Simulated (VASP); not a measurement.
# BaB2Rh2 (I4/mmm) in VASP: single point with PBEsol

Aim: the single point of BaB2Rh2 with PBEsol.

Program: VASP 6.6.1. These are calculated values, not measurements. Logs are shortened: lines on timing, memory, paths and dates and some standing lists are left out, and cuts for length are marked.

## Step 1: The cell of the first run

It takes space group I4/mmm (No. 139, tetragonal). Conventional cell: a = 3.882 Å, b = 3.882 Å, c = 11.257 Å, α = 90.00°, β = 90.00°, γ = 90.00°. Within 4.5 Å of Ba (site symmetry 4/mmm) lie 10 B at 3.42 to 3.60 Å and 8 Rh at 3.42 Å and 4 Ba at 3.88 Å. B (site symmetry 4mm) has 4 Rh at 2.09 Å within 2.8 Å. Rh (site symmetry -4m2) has 4 B at 2.09 Å and 4 Rh at 2.74 Å within 2.8 Å.

## Step 2: Single point, PBEsol

The input, POSCAR:

```
BaB2Rh2
1.0
   -1.9409575826      1.9409575826      5.6285506844
    1.9409575826     -1.9409575826      5.6285506844
    1.9409575826      1.9409575826     -5.6285506844
Ba B Rh
1 2 2
Direct
    0.0000000000      0.0000000000      0.0000000000
    0.3194613685      0.3194613685      0.0000000000
    0.6805386315      0.6805386315      0.0000000000
    0.7500000000      0.2500000000      0.5000000000
    0.2500000000      0.7500000000      0.5000000000
```

The input, INCAR.step1:

```
SYSTEM = BaB2Rh2
ALGO = Fast ; EDIFF = 1E-6
ENCUT = 520 ; GGA = PS
ISIF = 2 ; ISMEAR = 0
LASPH = .True. ; LCHARG = .True.
LMAXMIX = 4 ; LREAL = .False.
LWAVE = .False. ; NBANDS = 31
NELM = 60 ; PREC = Accurate
SIGMA = 0.1
```

The input, KPOINTS.step1:

```
k-points
0
Gamma
  12 12 12
  0 0 0
```

The input, INCAR.step2:

```
SYSTEM = BaB2Rh2
ALGO = Fast ; EDIFF = 1E-6
ENCUT = 520 ; GGA = PS
ICHARG = 11 ; ISIF = 2
ISMEAR = -5 ; LASPH = .True.
LCHARG = .False. ; LMAXMIX = 4
LORBIT = 11 ; LREAL = .False.
LWAVE = .False. ; NBANDS = 31
NEDOS = 2001 ; NELM = 60
PREC = Accurate ; SIGMA = 0.1
```

The input, KPOINTS.step2:

```
k-points
0
Gamma
  18 18 18
  0 0 0
```

Potentials or basis: VASP PAW PBE potentials, release 64 (Ba_sv, B, Rh_pv).

On the command line:

```bash
> cat potpaw_PBE.64/Ba_sv/POTCAR potpaw_PBE.64/B/POTCAR potpaw_PBE.64/Rh_pv/POTCAR > POTCAR
> cp INCAR.step1 INCAR
> cp KPOINTS.step1 KPOINTS
> mpirun -np 1 vasp_std > vasp.out
> cp INCAR.step2 INCAR
> cp KPOINTS.step2 KPOINTS
> mpirun -np 1 vasp_std > vasp.out
```

OUTCAR:

```text
SYSTEM = BaB2Rh2
   EDIFF = 1E-6
   ENCUT = 520
   GGA = PS
   ICHARG = 11
   ISIF = 2
   ISMEAR = -5
   LASPH = .True.
   LORBIT = 11
   LREAL = .False.
   NELM = 60
   PREC = Accurate

 ion  position               nearest neighbor table
   1  0.000  0.000  0.000-   3 3.42   3 3.42   2 3.42   2 3.42   3 3.42   3 3.42   2 3.42   2 3.42
                             5 3.42   4 3.42   5 3.42   4 3.42   4 3.42   4 3.42   5 3.42   5 3.42
   2  0.319  0.319  0.000-   4 2.09   5 2.09   5 2.09   4 2.09   1 3.42   1 3.42   1 3.42   1 3.42

   3  0.681  0.681  0.000-   5 2.09   4 2.09   4 2.09   5 2.09   1 3.42   1 3.42   1 3.42   1 3.42

   4  0.750  0.250  0.500-   2 2.09   3 2.09   2 2.09   3 2.09   5 2.74   5 2.74   5 2.74   5 2.74
                             1 3.42   1 3.42   1 3.42   1 3.42
   5  0.250  0.750  0.500-   2 2.09   3 2.09   2 2.09   3 2.09   4 2.74   4 2.74   4 2.74   4 2.74
                             1 3.42   1 3.42   1 3.42   1 3.42

  LATTYP: Found a body centered tetragonal cell.
 ALAT       =     3.8819151652
 C/A-ratio  =     2.8998834054

  Lattice vectors:

 A1 = (  -1.9409575826,   1.9409575826,   5.6285506844)
 A2 = (   1.9409575826,  -1.9409575826,   5.6285506844)
 A3 = (   1.9409575826,   1.9409575826,  -5.6285506844)

Analysis of symmetry for initial positions (statically):
=====================================================================
 Subroutine PRICEL returns:
 Original cell was already a primitive cell.

 Routine SETGRP: Setting up the symmetry group for a
 body centered tetragonal supercell.

 Subroutine GETGRP returns: Found 16 space group operations
 (whereof 16 operations were pure point group operations)
 out of a pool of 16 trial point group operations.

The static configuration has the point symmetry D_4h.

Analysis of symmetry for dynamics (positions and initial velocities):
=====================================================================
 Subroutine PRICEL returns:
 Original cell was already a primitive cell.

 Routine SETGRP: Setting up the symmetry group for a
 body centered tetragonal supercell.

 Subroutine GETGRP returns: Found 16 space group operations
 (whereof 16 operations were pure point group operations)
 out of a pool of 16 trial point group operations.

The dynamic configuration has the point symmetry D_4h.

 Subroutine INISYM returns: Found 16 space group operations
 (whereof 16 operations are pure point group operations),
 and found     1 'primitive' translations

[... 109 lines left out ...]
   ISYM   =      2    0-nonsym 1-usesym 2-fastsym
   POTIM  = 0.5000    time-step for ionic-motion
   TEBEG  =    0.0;   TEEND  =   0.0 temperature during run
   PSTRESS=    0.0 pullay stress
   NELECT =      46.0000    total number of electrons
   NUPDOWN=      -1.0000    fix difference up-down
   EMIN   =  10.00;   EMAX   =-10.00  energy-range for DOS
   EFERMI =   0.00;   METHOD = LEGACY
   ISMEAR =    -5;   SIGMA  =   0.10  broadening in eV -4-tet -1-fermi 0-gaus
   EFERMI_NEDOS =   21; number of points for ismear=-14 and -15
   IALGO  =     68    algorithm
   IMIX   =      4    mixing-type and parameters
     AMIX     =   0.40;   BMIX     =  1.00
     AMIX_MAG =   1.60;   BMIX_MAG =  1.00
  volume/ion in A,a.u.               =      16.96       114.48
  Fermi-wavevector in a.u.,A,eV,Ry     =   1.335051  2.522881 24.250499  1.782361
  Thomas-Fermi vector in A             =   2.463785
   LORBIT       =     11    0 simple, 1 ext, 2 COOP (PROOUT), +10 PAW based schemes
   GGA     = PS    functional components
   LHFCALC =     F    Hartree Fock is set to
   AEXX    =    0.0000 exact exchange contribution
   IVDW    =     0    specifies the selected vdW correction
   LEPSILON=     F    determine dielectric tensor
   LRPA    =     F    only Hartree local field effects (RPA)
 non-spin polarized calculation
 RMM-DIIS sequential band-by-band and
 Fermi weights with tetrahedron method with Bloechl corrections
  energy-cutoff  :      520.00
  volume of cell :       84.82
 maximum number of plane-waves:      2341

 number of electron      45.9999998 magnetization

 Free energy of the ion-electron system (eV)
  ---------------------------------------------------
  ext. energy  EPLUGINS =         0.00000000
  ---------------------------------------------------
  free energy    TOTEN  =       -34.91791611 eV

  energy without entropy =      -34.91791611  energy(sigma->0) =      -34.91791611

 E-fermi :   6.1452     XC(G=0): -11.1378

 val. band max:        6.2484975453   @ k =  -0.1667  -0.1667   0.1667
 cond. band min:       6.0847032049   @ k =  -0.3333   0.3333   0.1111
 fundamental gap:     -0.1637943404
 Fermi energy:         6.1452484565

 k-point     1 :       0.0000    0.0000    0.0000
  band No.  band energies     occupation
      1     -40.8933      2.00000
      2     -40.8933      2.00000
      3     -40.5906      2.00000
      4     -40.5906      2.00000
      5     -40.4084      2.00000
      6     -40.3380      2.00000
[... 805 lines left out ...]
     30      11.7319      0.00000
     31      12.2676      0.00000

 [... further k-points ...]
[... 5 lines left out ...]
  --------------------------------------------------------------------------------------
  -------------------------------------------------------------------------------------
  Total        0.3461228      0.3461228      0.6354445      0.0000000      0.0000000     -0.0000000
  in kB        6.5381085      6.5381085     12.0032701      0.0000000      0.0000000     -0.0000000
  external PRESSURE =       8.3598290 kB  Pullay stress =       0.0000000 kB

 VOLUME and BASIS-vectors are now :
 -----------------------------------------------------------------------------
  energy-cutoff  :      520.00
  volume of cell :       84.82
      direct lattice vectors                 reciprocal lattice vectors
    -1.940957583  1.940957583  5.628550684     0.000000000  0.257604805  0.088832815
     1.940957583 -1.940957583  5.628550684     0.257604805  0.000000000  0.088832815
     1.940957583  1.940957583 -5.628550684     0.257604805  0.257604805  0.000000000

 POSITION                                       TOTAL-FORCE (eV/Angst)
 -----------------------------------------------------------------------------------
      0.00000      0.00000      0.00000         0.000000      0.000000      0.000000
      0.00000      0.00000      3.59621        -0.000000     -0.000000     -0.049036
      0.00000      0.00000      7.66089        -0.000000     -0.000000      0.049036
      0.00000      1.94096      2.81428         0.000000      0.000000      0.000000
      1.94096      0.00000      2.81428         0.000000      0.000000      0.000000
 -----------------------------------------------------------------------------------
    total drift:                                0.000000     -0.000000      0.000000

  FREE ENERGIE OF THE ION-ELECTRON SYSTEM (eV)
  ---------------------------------------------------
  free  energy   TOTEN  =       -34.9179161123 eV

  energy  without entropy=      -34.9179161123  energy(sigma->0) =      -34.91791611

 total charge

# of ion       s       p       d       tot
------------------------------------------
    1        2.020   5.583   0.361   7.964
    2        0.733   1.021   0.000   1.754
    3        0.733   1.021   0.000   1.754
    4        0.431   6.383   7.267  14.082
    5        0.431   6.383   7.267  14.082
--------------------------------------------------
tot          4.349  20.392  14.895  39.635
```

OSZICAR.step1:

```text
N       E                     dE             d eps       ncg     rms          rms(c)
DAV:   1     0.433517119732E+03    0.43352E+03   -0.26182E+04 10394   0.148E+03
DAV:   2    -0.197266937019E+02   -0.45324E+03   -0.43388E+03 11232   0.417E+02
DAV:   3    -0.378215702463E+02   -0.18095E+02   -0.17795E+02 13048   0.834E+01
DAV:   4    -0.381961614869E+02   -0.37459E+00   -0.37381E+00 13670   0.968E+00
DAV:   5    -0.382025818697E+02   -0.64204E-02   -0.64182E-02 13063   0.109E+00    0.244E+01
RMM:   6    -0.359664891058E+02    0.22361E+01   -0.20031E+01 10307   0.244E+01    0.643E+00
RMM:   7    -0.349741007771E+02    0.99239E+00   -0.29702E+00 10632   0.108E+01    0.414E+00
RMM:   8    -0.349208128861E+02    0.53288E-01   -0.41206E-01 12321   0.243E+00    0.133E+00
RMM:   9    -0.349200264147E+02    0.78647E-03   -0.94399E-02 13975   0.123E+00    0.328E-01
RMM:  10    -0.349198672473E+02    0.15917E-03   -0.16028E-02 13809   0.591E-01    0.800E-02
RMM:  11    -0.349203148553E+02   -0.44761E-03   -0.56124E-03 15389   0.291E-01    0.554E-02
RMM:  12    -0.349204103265E+02   -0.95471E-04   -0.13146E-03 15301   0.155E-01    0.182E-02
RMM:  13    -0.349204606535E+02   -0.50327E-04   -0.46228E-04 15617   0.882E-02    0.293E-02
RMM:  14    -0.349204595394E+02    0.11141E-05   -0.14215E-04 14724   0.595E-02    0.317E-03
RMM:  15    -0.349204648010E+02   -0.52616E-05   -0.52510E-05 15163   0.277E-02    0.324E-03
RMM:  16    -0.349204662940E+02   -0.14930E-05   -0.14533E-05 11637   0.121E-02    0.124E-03
RMM:  17    -0.349204666655E+02   -0.37153E-06   -0.37119E-06  9551   0.650E-03
   1 F= -.34920467E+02 E0= -.34917105E+02  d E =-.672418E-02
```

It took 43 min on 1 thread of Oxide Virtual Turin-like, shared host; peak memory 1.2 GiB.

What came out:

| Item | Value |
| --- | --- |
| Valence electrons inside the program's atomic spheres | Ba 7.96; B 1.75; Rh 14.08 |

Levels at points of the mesh, in eV from the Fermi level:
```tsv
k point	band 20	band 21	band 22	band 23	band 24	band 25	band 26	band 27
(0.00, 0.00, 0.00)	-1.69	-1.18	-0.03	-0.03	0.00	0.38	0.83	4.89
(0.50, 0.00, 0.00)	-2.89	-2.86	-2.31	-0.09	0.42	2.19	2.78	4.15
(0.50, 0.50, 0.00)	-2.23	-1.32	-1.31	-0.97	-0.11	1.11	1.38	1.60
(0.50, 0.50, 0.50)	-2.10	-1.18	0.38	0.55	0.55	1.31	1.82	2.68
```

Caveat: the PAW data sets were made with another functional, which shifts forces and pressure a little; spin-orbit coupling is left out, which moves the levels of the heavy elements.
